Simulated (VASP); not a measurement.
CdAg, 2 atoms in the cell. It takes space group Pm-3m (No. 221, cubic). Conventional cell: a = 3.327 Å, b = 3.327 Å, c = 3.327 Å, α = 90.00°, β = 90.00°, γ = 90.00°. Around Cd (site symmetry m-3m) lie 8 Ag at 2.88 Å. Around Ag (site symmetry m-3m) lie 8 Cd at 2.88 Å.  The cell isn't the ideal one: relaxed again under DFT PBE+D3(BJ), scalar-relativistic, plane waves, PAW.

| Quantity | Value |
| --- | --- |
| Program | VASP 6.6.1 |
| Task | single point |
| Functional | PBE |
| Dispersion | D3(BJ) |
| Potentials or basis | VASP PAW PBE potentials, release 64 (Cd, Ag) |
| Cutoff | 520 eV |
| k mesh | 12 × 12 × 12 |
| Occupations | gaussian, width 0.1 eV |
| Spin | no spin polarisation |
| Dipole correction | no |
| Further INCAR settings | ALGO = Normal; EDIFF = 1e-06; NBANDS = 18 |

Potentials or basis: VASP PAW PBE potentials, release 64 (Cd, Ag).

Run with:

```console
$ cat potpaw_PBE.64/Cd/POTCAR potpaw_PBE.64/Ag/POTCAR > POTCAR
$ mpirun -np 1 vasp_std > vasp.out
```

Hardware: 1 thread of Intel(R) Xeon(R) Platinum 8488C (Sapphire Rapids) (shared host).

Question: Estimate the wall time of this run.

Answer: Wall time 33 s on 1 thread of Intel(R) Xeon(R) Platinum 8488C (Sapphire Rapids) (shared host), peak memory 0.21 GiB. Counts: scf iterations 12, k points 84.
